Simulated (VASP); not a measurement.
## InP: quasiparticle gap against volume ratio, fitted and tested on a withheld row

The database entry behind the starting cell differs from later determinations by our own check (0.1 to 0.3 % short, probably kX units), so it need not match the best structure at ambient conditions.

System: InP, 1 In and 1 P in the cell, space group F-43m. From the study “G0W0 gap of InP against strain”.

Method: GW series: G0W0 on r2SCAN; plane waves and PAW (VASP 6.6.1). A straight line through gap against the logarithm of the volume has a slope of -6.64 eV for G0W0 and -5.82 eV for r2SCAN, which is 12 % shallower; it misses the G0W0 points by up to 8 meV. A parabola through the other points puts the gap at ratio 1.03 at 1.286 eV, against 1.285 eV computed; left out in turn, the inner points are missed by up to 1 meV. In In_d_GW the d shell is in the valence without all the semicore s and p states of the same shell; those stay frozen in the core, and how far that moves the GW gap wasn't tested here. Spin-orbit coupling is left out; with In in the cell it can split or shift band edges, by an amount that depends on which atoms form them and isn't tested here.

Computed values, one withheld:

| volume ratio | quasiparticle gap (eV) |
| --- | --- |
| 0.94 | 1.8809 |
| 0.97 | 1.6850 |
| 1 | 1.4860 |
| 1.03 | ? |
| 1.06 | 1.0838 |

**Question.** Fit the rows given and predict the quasiparticle gap at volume ratio = 1.03.

**Law.** While the same band edges bound the gap, it moves smoothly with the deformation; a parabola in u = ln(V/1) holds the slope and its change. In symbols, E_g = c0 + c1 u + c2 u², with quasiparticle gap in eV.

**Fit.** Least squares on 4 rows gives c0 = 1.4862, c1 = -6.65141 and c2 = -4.37929.

```csv
volume ratio,u,computed,fit,computed − fit
0.94,-0.061875,1.8809,1.88099,-0.00009
0.97,-0.030459,1.6850,1.68473,0.00027
1,0,1.4860,1.48620,-0.00020
1.06,0.058269,1.0838,1.08376,0.00004
```

The slope at u = 0 is -6.65 eV per unit of ln V, the volume deformation potential of the gap.

**Prediction.** At volume ratio = 1.03, u = 0.029559, so the law predicts 1.28577 eV. The computed value is 1.2851 eV, 0.00067 below the prediction (0.1 % of it). The row lies between fitted rows, so this is an interpolation.

Measured cost of this study's runs, whether or not they are used above (VASP, r2SCAN, InP, 2 atoms, k-mesh 6×6×6, cutoff 300 eV), all on 8 MPI ranks of Intel Xeon Platinum 8488C (Sapphire Rapids), shared host:

| run | bands | screening cutoff | runs | wall time |
| --- | --- | --- | --- | --- |
| SCF and bands | – | – | 1 | 22 s |
| empty bands | – | – | 5 | 8.8 to 11 s each |
| G0W0 | 216 | 150 eV | 5 | 5.3 to 6.6 min each |
| SCF | – | – | 4 | 12 to 16 s each |

Each time is that of one step. Some steps read the files of earlier runs, which need not all be listed here.

[Lines on the potential files, build, host, timing and source positions are cut from VASP's logs without a mark.]

[Logs are printed without paths, hosts, clocks, repeated set-up lines and the standing remarks that a program may print on its own settings, such as how far it seeks lower states.]

[Hosts, paths, dates, database ids (printed as entryN), source tags and the programs' standing remarks are cut or masked in the printed files.]

[Pressures printed for these runs are not shown converged in the cutoff: they can be off by several GPa and have the wrong sign.]

[In band tables of VASP the shares of atoms and orbitals are scaled to a sum of 1 inside the atoms' spheres.]
